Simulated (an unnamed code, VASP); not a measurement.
**LaSF (P4/nmm): VASP beside the unnamed code**

One calculation is typed for both programs; each brings its own data sets. How far apart do they land? The cell is taken from a series of runs on this material, whose earlier steps may have relaxed, scaled, displaced or heated it; both programs get it as it stands.

Main program and level: unnamed code; plane waves, with VASP 6.6.1 beside it; PBE.

### Step 1. The starting structure

The structure is tetragonal, space group P4/nmm (No. 129). The conventional cell has a = 4.049 Å, b = 4.049 Å, c = 6.963 Å, α = 90.00°, β = 90.00°, γ = 90.00°. La has 4 F at 2.58 Å and 5 S at 2.93 to 2.98 Å nearest. Nearest to S lie 5 La at 2.93 to 2.98 Å. Nearest to F lie 4 La at 2.58 Å. Farther neighbours and most contacts between anions are not listed.

Coordinates:

```cif
data_structure
_symmetry_space_group_name_H-M 'P4/nmm:1'
_symmetry_Int_Tables_number 129
_cell_length_a 4.0487
_cell_length_b 4.0487
_cell_length_c 6.9628
_cell_angle_alpha 90.000
_cell_angle_beta 90.000
_cell_angle_gamma 90.000
_cell_volume 114.13
loop_
_atom_site_label
_atom_site_type_symbol
_atom_site_symmetry_multiplicity
_atom_site_Wyckoff_symbol
_atom_site_fract_x
_atom_site_fract_y
_atom_site_fract_z
_atom_site_occupancy
La1 La 2 c 0.00000 0.50000 0.76997 1
S1 S 2 c 0.50000 0.00000 0.65128 1
F1 F 2 a 0.50000 0.50000 0.00000 1
```

### Step 2. The unnamed code: relaxation of cell and atoms, PBE

The unnamed code runs on its default PAW (the set named soft_2) files.

The relaxed volume is the usual yardstick between codes: in a stiff, nearly cubic crystal its relative difference is about their pressure difference at one cell divided by the bulk modulus.

The input, input.yaml:

```yaml
crystal:
  lattice:
    - [4.0486689, 0.0, 0.0]
    - [0.0, 4.0486689, 0.0]
    - [0.0, 0.0, 6.962781]
  atoms:
    - { symbol: La, position: [0.0, 0.5, 0.76997462] }
    - { symbol: La, position: [0.5, 0.0, 0.23002538] }
    - { symbol: S, position: [0.5, 0.0, 0.65128023] }
    - { symbol: S, position: [0.0, 0.5, 0.34871977] }
    - { symbol: F, position: [0.5, 0.5, 0.0] }
    - { symbol: F, position: [0.0, 0.0, 0.0] }
basis:
  ecutwfc: 420
  xc_grid: 2
hamiltonian:
  xc: pbe
kpoints:
  mp_grid: { grid: [7, 7, 4] }
scf:
  occupations: { method: fermi_dirac, width: 0.01 }
  max_iter: 150
output:
  forces: true
  stress: true
relax:
  f_tol: 0.01
  max_steps: 60
  cell: {}
checkpoint:
  write: "../pbe.run"
  compress: false
  write_wavefunctions: false
  write_every: 100000
```

Command:

```sh
$ dft run input.yaml --threads 1 --pin off --max-ram 2355MiB --backend cpu --events-out ev --progress --plain --runs-dir out
```

Numbers of over 12 decimals in the logs are rounded to 6 here.

Log:

```text
Engine: dft, x86_64-unknown-linux-gnu
Pseudopotentials: kind: paw
Pseudopotential: La, paw, valence charge 11, recommended cutoff 420 eV (normal), La.paw
Pseudopotential: S, paw, valence charge 6, recommended cutoff 420 eV (normal), S.paw
Pseudopotential: F, paw, valence charge 7, recommended cutoff 420 eV (normal), F.paw
Functional definition: PBE
  parameter kappa = 0.804
  parameter beta = 0.066725
  exchange = pbe_x(kappa = kappa, mu = beta*pi^2/3)
  correlation = pbe_c(beta = beta)
Crystal: 6 atoms, lattice volume = 114.132 Å³
Basis set: ecut = 420 eV, 2239 PW (Γ), exchange–correlation on 60×60×96 points (8 copies of the dense FFT grid, shifted against one another)
Bands: 30, of which v1, the nominal top of the filled ones, is band 24 counted from 1 (23 counted from 0)
Symmetry: 16 space group operations
Space group: P4/nmm (ITA 129), of the structure as read, at distance tolerance 4.9e-5 Å
k-points: 30 of 196
Non-local potential: La, projectors of the file, l = 0: 3, l = 1: 2, l = 2: 2, l = 3: 3
Non-local potential: S, projectors of the file, l = 0: 2, l = 1: 2, l = 2: 2
Non-local potential: F, projectors of the file, l = 0: 2, l = 1: 2, l = 2: 1
PAW form: soft (Blöchl's): semilocal exchange-correlation on the pseudo side does not see the compensation charge
PAW one-centre angular grid: La, 590 points (default); XC on 64 Gauss nodes
PAW one-centre angular grid: S, 110 points (default); XC on 64 Gauss nodes
PAW one-centre angular grid: F, 110 points (default); XC on 64 Gauss nodes
Initial density: superposition of atomic densities (neutral atoms: chi_scale 0, normalization atom), corrected by the library's trained network
Initial wavefunctions: pseudopotential atomic-orbital guess
Functional: x = pbe(κ = 0.804, μ = 0.219515), c = pbe(β = 0.066725)
SCF iter   1: F=—  HF=-15934.109305 eV  |F-HF|=—  |Δ(HF+E_count)|=         —  Δρ=2.92e-3  dr2=2.75e-3  ethr=1.77e-3  ⟨swp⟩=6.3  Hψ=4168  notcnv=0
preconditioner: auto → Resta (q_TF=auto, 2.362 Å⁻¹)  ε∞=5.3  [insulator: Δε(μ)=1.485 eV  Ē_g=10.645 eV  σ=0.010 eV  W_gap=1.00  n_scr=20 (ndim 8)  ℏωp=22.0 eV  f_vac=0.000  D(μ)=0.00/eV (n_scr^D=0)  ε∞_Penn≈5.3]
SCF iter   2: F=—  HF=-15934.112514 eV  |F-HF|=—  |Δ(HF+E_count)|=   3.21e-3  Δρ=1.64e-3  dr2=8.67e-4  ethr=5.72e-6  ⟨swp⟩=3.5  Hψ=2194  notcnv=0  defer=23
SCF iter   3: F=—  HF=-15934.114278 eV  |F-HF|=—  |Δ(HF+E_count)|=   1.76e-3  Δρ=1.21e-4  dr2=1.39e-5  ethr=1.81e-6  ⟨swp⟩=3.2  Hψ=1712  notcnv=0  defer=24
SCF iter   4: F=—  HF=-15934.114348 eV  |F-HF|=—  |Δ(HF+E_count)|=   6.96e-5  Δρ=8.52e-5  dr2=5.27e-6  ethr=2.89e-8  ⟨swp⟩=2.0  Hψ=1574  notcnv=0  defer=23
SCF iter   5: F=—  HF=-15934.114348 eV  |F-HF|=—  |Δ(HF+E_count)|=   9.30e-8  Δρ=2.82e-5  dr2=8.09e-7  ethr=1.10e-8  ⟨swp⟩=2.0  Hψ=1489  notcnv=0  defer=23
SCF iter   6: F=-15934.114348 eV  HF=-15934.114348 eV  |F-HF|=7.08e-9  |Δ(HF+E_count)|=   9.88e-8  Δρ=5.80e-6  dr2=6.29e-8  ethr=2.08e-10  ⟨swp⟩=3.0  Hψ=3893  notcnv=0
SCF 1 converged in 6 iterations: F = -15934.114348 eV  dr2 = 6.29e-8
  greatest PAW one-centre occupation: 0.972 electrons in one spin orbital (limit 2), on the La atom at site 1 (counted from 0), in its partial waves of l = 0
relax step   1: F+E_penalty+E_count = -15934.11434787 eV  Δ(F+E_penalty+E_count) = +0.000e0 eV  max|allowed force component| = 1.519e-1 eV/Å  Δτ_max = 0.0000 Å  P = +1.217 GPa  Ω = 114.132 Å³  (6 SCF iters, dr2 threshold 1.00e-7 eV, accepted)
[...]
relax step   4: F+E_penalty+E_count = -15934.12102232 eV  Δ(F+E_penalty+E_count) = -1.889e-5 eV  max|allowed force component| = 5.260e-3 eV/Å  Δτ_max = 0.0013 Å  P = +0.012 GPa  Ω = 115.559 Å³  energy of the carried Pulay correction = -1.818e-3 eV  (5 SCF iters, dr2 threshold 3.61e-8 eV, accepted)
[...]
relax step   5: F+E_penalty+E_count = -15934.12297475 eV  Δ(F+E_penalty+E_count) = -1.952e-3 eV  max|allowed force component| = 5.346e-3 eV/Å  Δτ_max = 0.0000 Å  P = +0.048 GPa  Ω = 115.559 Å³  stress off target by 8.58e-2 GPa  SCF on the basis re-selected at this cell (its energy is not comparable with the rows above)  (5 SCF iters)
[...]
relax step   6: F+E_penalty+E_count = -15934.12287252 eV  Δ(F+E_penalty+E_count) = +1.022e-4 eV  max|allowed force component| = 7.643e-3 eV/Å  Δτ_max = 0.0017 Å  P = -0.016 GPa  Ω = 115.645 Å³  energy of the carried Pulay correction = -1.099e-4 eV  (5 SCF iters, dr2 threshold 1.84e-8 eV, accepted)
[...]
relax step   7: F+E_penalty+E_count = -15934.12297721 eV  Δ(F+E_penalty+E_count) = -1.047e-4 eV  max|allowed force component| = 7.669e-3 eV/Å  Δτ_max = 0.0000 Å  P = -0.015 GPa  Ω = 115.645 Å³  stress off target by 2.04e-2 GPa  SCF on the basis re-selected at this cell (its energy is not comparable with the rows above)  (5 SCF iters)
basis re-selected at this cell: Δ(F+E_penalty+E_count) = -1.047e-4 eV, ΔP = +0.001 GPa vs the last step (what re-selecting the basis moved, of the pressure what is left beyond the Pulay correction that the steps carried, after the strain that the cell walked since its last selection, with what the two solves' SCF thresholds leave and, on support functions, any second-order correction that the steps lacked; it is no m [...]
SCF converged after 5 iterations
Free energy (F): -15934.122977 eV
Harris-Foulkes:  -15934.122977 eV  (|F-HF|=1.09e-11)
Internal energy: -15934.122977 eV  (E = F + TS)
E sigma→0 (E₀):  -15934.122977 eV
Fermi energy:    9.774176 eV
--- Per-component energies (eV) ---
  E_band       = -84.326507
  E_kinetic    = 1010.301861
  E_local      = -2133.007241  (includes V_loc(G=0)·N_el)
  E_nonlocal   = 395.822227
  E_hartree    = 795.473679
  E_xc         = -634.767535
  E_vxc        = -677.444248  (∫ρ·V_xc dr)
  E_paw        = -12435.669561  (= ΣΔE_a)
  E_vpaw       = -270.950389  (= ΣTr[D̂ρ^β])
  E_aug_tail   = 0.004150  (compensation charges beyond the density's cutoff)
  E_ewald      = -2932.280558
  E_smearing   = -0.000000  (= −TS)
  E_closure    = -0.000000  (closes the sum)
  Σ components = -15934.122977   (vs F -15934.122977, Δ=0.00e0)
--- Forces (eV/Å), atoms counted from 1 ---
  atom   1  La     0.00000000     0.00000000    -0.00694367
  atom   2  La     0.00000000     0.00000000     0.00694367
  atom   3  S      0.00000000     0.00000000    -0.00766919
  atom   4  S      0.00000000     0.00000000     0.00766919
  atom   5  F      0.00000000     0.00000000     0.00000000
  atom   6  F      0.00000000     0.00000000     0.00000000
  max |Σ_I F_I| component: 8.67e-19 eV/Å
--- Stress (GPa, compression-positive) ---
       -0.012881       0.000000       0.000000
        0.000000      -0.012881       0.000000
        0.000000       0.000000      -0.020433
  P = ⅓ Tr σ = -0.0154 GPa (-0.154 kbar)
--- Relaxed structure (5 steps of the walk, 4 accepted, 2 SCFs on fresh bases) ---
  F+E_penalty+E_count = -15934.12297721 eV   max|allowed force component| = 7.669e-3 eV/Å   (the final SCF, on the basis selected at the relaxed cell)
  cell:  # Å, volume = 115.6446 Å³
    - [4.056829, 0, 0.0]
    - [0, 4.056829, 0.0]
    - [0.0, 0.0, 7.026708]
  atoms:
    - { symbol: La, position: [0, 0.5, 0.768422] }
    - { symbol: La, position: [0.5, 0, 0.231578] }
    - { symbol: S, position: [0.5, 0, 0.649606] }
    - { symbol: S, position: [0, 0.5, 0.350394] }
    - { symbol: F, position: [0.5, 0.5, 0] }
    - { symbol: F, position: [0, 0, 0] }
```

The job ended after 17 s (1 thread of AMD EPYC 9R45 (Zen 5), shared host; peak memory 0.47 GiB).

The column dr2 measures how far the density is from self-consistency, as an energy; F and HF (Harris–Foulkes) agree once it is small.

### Step 3. VASP: relaxation of cell and atoms, PBE

The same cell, functional, mesh and smearing now go to VASP, with its own data sets.

Lines of VASP's logs that name or quote its potential files are left out.

The input, INCAR:

```
SYSTEM = LaSF
PREC = Accurate
ENCUT = 600
EDIFF = 1E-6
ISMEAR = -1
SIGMA = 0.01
LREAL = .FALSE.
LASPH = .TRUE.
NELM = 80
ALGO = Normal
ISIF = 3
LWAVE = .FALSE.
LCHARG = .FALSE.
GGA = PE
IBRION = 2
NSW = 80
EDIFFG = -0.01
```

The input, POSCAR:

```
LaSF
1.0
    4.0486689000      0.0000000000      0.0000000000
    0.0000000000      4.0486689000      0.0000000000
    0.0000000000      0.0000000000      6.9627810000
La S F
2 2 2
Direct
    0.0000000000      0.5000000000      0.7699746200
    0.5000000000      0.0000000000      0.2300253800
    0.5000000000      0.0000000000      0.6512802300
    0.0000000000      0.5000000000      0.3487197700
    0.5000000000      0.5000000000      0.0000000000
    0.0000000000      0.0000000000      0.0000000000
```

The input, KPOINTS:

```
Automatic mesh
0
G
  7 7 4
  0 0 0
```

PAW data sets: La, S and F (PBE family, release 64).

Command:

```sh
$ mpirun -np 1 vasp_std > vasp.out
```

Log:

```text
[banner, memory and clock lines left out]
POSCAR found type information on POSCAR LaS F
 POSCAR found :  3 types and       6 ions
 LDA part: xc-table for (Slater+PW92), standard interpolation
 POSCAR, INCAR and KPOINTS ok, starting setup
 FFT: planning ... GRIDC
 FFT: planning ... GRID_SOFT
 FFT: planning ... GRID
 WAVECAR not read
 entering main loop
N       E                     dE             d eps       ncg     rms          rms(c)
DAV:   1     0.592521937606E+03    0.59252E+03   -0.20557E+04  1680   0.275E+03
DAV:   2     0.136912597150E+03   -0.45561E+03   -0.44220E+03  2312   0.419E+02
DAV:   3    -0.116184115234E+02   -0.14853E+03   -0.14494E+03  2868   0.229E+02
DAV:   4    -0.403178238670E+02   -0.28699E+02   -0.27972E+02  3008   0.107E+02
DAV:   5    -0.416750689623E+02   -0.13572E+01   -0.13553E+01  2600   0.256E+01    0.937E+00
DAV:   6    -0.401926009941E+02    0.14825E+01   -0.10592E+01  2728   0.211E+01    0.538E+00
DAV:   7    -0.402887153632E+02   -0.96114E-01   -0.10727E+00  3176   0.766E+00    0.354E+00
DAV:   8    -0.403150759412E+02   -0.26361E-01   -0.13229E-01  3184   0.371E+00    0.637E-01
DAV:   9    -0.403169332694E+02   -0.18573E-02   -0.18797E-02  2864   0.107E+00    0.200E-01
DAV:  10    -0.403171981395E+02   -0.26487E-03   -0.19196E-03  3144   0.337E-01    0.748E-02
DAV:  11    -0.403174755544E+02   -0.27741E-03   -0.31397E-04  2424   0.143E-01    0.338E-02
DAV:  12    -0.403175003392E+02   -0.24785E-04   -0.67868E-05  3224   0.602E-02    0.903E-03
DAV:  13    -0.403175012093E+02   -0.87009E-06   -0.12145E-05  2480   0.273E-02    0.447E-03
DAV:  14    -0.403175009617E+02    0.24764E-06   -0.84940E-07  1200   0.119E-02
   1 F= -.40317501E+02 E0= -.40317501E+02  d E =-.403175E+02
[...]
2 F= -.40321891E+02 E0= -.40321891E+02  d E =-.438995E-02
[...]
3 F= -.40322502E+02 E0= -.40322502E+02  d E =-.500061E-02
[...]
4 F= -.40323516E+02 E0= -.40323516E+02  d E =-.101444E-02
[...]
5 F= -.40323801E+02 E0= -.40323801E+02  d E =-.129912E-02
[...]
6 F= -.40323807E+02 E0= -.40323807E+02  d E =-.130569E-02
[...]
7 F= -.40323988E+02 E0= -.40323988E+02  d E =-.181072E-03
       N       E                     dE             d eps       ncg     rms          rms(c)
DAV:   1    -0.403239730393E+02    0.15504E-04   -0.51387E-02  2660   0.227E+00    0.121E-01
DAV:   2    -0.403241683123E+02   -0.19527E-03   -0.58253E-03  2724   0.512E-01    0.575E-02
DAV:   3    -0.403241116046E+02    0.56708E-04   -0.27676E-04  3016   0.126E-01    0.458E-02
DAV:   4    -0.403240959409E+02    0.15664E-04   -0.43166E-05  3064   0.502E-02    0.199E-02
DAV:   5    -0.403240910571E+02    0.48838E-05   -0.14475E-05  3176   0.352E-02    0.504E-03
DAV:   6    -0.403240905531E+02    0.50408E-06   -0.78870E-07  1188   0.891E-03
   8 F= -.40324091E+02 E0= -.40324091E+02  d E =-.283292E-03
[... lines that VASP prints between these steps are left out, but for these:]
 ZBRENT: extrapolating
 reached required accuracy - stopping structural energy minimisation
```

Hardware: 1 MPI rank of an x86-64 processor (model not recorded), shared host.

(Continued in part 2 of 2.)

[Lines on the potential files, build, host, timing and source positions are cut from VASP's logs without a mark.]

[Logs are printed without paths, hosts, clocks, repeated set-up lines and the standing remarks that a program may print on its own settings, such as how far it seeks lower states.]

[Hosts, paths, dates, database ids (printed as entryN), source tags and the programs' standing remarks are cut or masked in the printed files.]

[VASP runs that did not converge can be left out without a line of their own.]
